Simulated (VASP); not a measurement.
Wanted: the native input for a VASP 6.6.1 run.

```yaml
Task: relaxation of the atoms
Functional: PBEsol
Potentials_or_basis: VASP PAW PBE potentials, release 64 (Pt, Ag)
Cutoff: 520 eV
k_mesh: 8 × 8 × 1
Occupations: fermi-dirac, width 0.05 eV
Spin: no spin polarisation
Dipole_correction: yes
Atoms_held_fixed_from_0: "[0, 4, 1]"
Further_INCAR_settings: ALGO = Normal; EDIFF = 1e-06; IBRION = 2; EDIFFG = -0.01; NSW = 40
```

The structure of Ag3Pt4 lies in POSCAR:

```
Ag3Pt4
1.0
    2.7953457527      0.0000000000      0.0000000000
   -1.3976728764      2.4208404343      0.0000000000
    0.0000000000      0.0000000000     29.2394945589
Pt Ag
4 3
Selective dynamics
Direct
    0.3333333333      0.6666666667      0.2565023819  F F F
    0.0000000000      0.0000000000      0.4188341273  F F F
    0.6666666667      0.3333333333      0.5811658727  T T T
    0.3333333333      0.6666666667      0.7434976181  T T T
    0.6666666667      0.3333333333      0.3376682546  F F F
    0.3333333333      0.6666666667      0.5000000000  T T T
    0.0000000000      0.0000000000      0.6623317454  T T T
```

These files were run (other wordings do the same):

INCAR

```
SYSTEM = Ag3Pt4
  PREC = Accurate
  ENCUT = 520
  EDIFF = 1E-6
  ISMEAR = -1
  SIGMA = 0.05
  LREAL = .FALSE.
  LASPH = .TRUE.
  NELM = 60
  ALGO = Normal
  ISIF = 2
  LWAVE = .FALSE.
  LCHARG = .FALSE.
  LDIPOL = .TRUE.
  IDIPOL = 3
  DIPOL = 0.5 0.5 0.500
  GGA = PS
  IBRION = 2
  NSW = 40
  EDIFFG = -0.01
```

KPOINTS

```
regular mesh
0
G
  8 8 1
  0 0 0
```

Potentials or basis: VASP PAW PBE potentials, release 64 (Pt, Ag).

Command:

```console
$ cat potpaw_PBE.64/Pt/POTCAR potpaw_PBE.64/Ag/POTCAR > POTCAR
$ mpirun -np 1 vasp_std > vasp.out
```

Results of the run:

* Energy gained by relaxing: 3.6 meV/atom
* Ionic steps: 16
* Band gap on the k mesh: none (metal or under the smearing width)

It took 28 min on 1 thread of Intel(R) Xeon(R) Platinum 8488C (Sapphire Rapids) (shared host), peak memory 0.41 GiB.
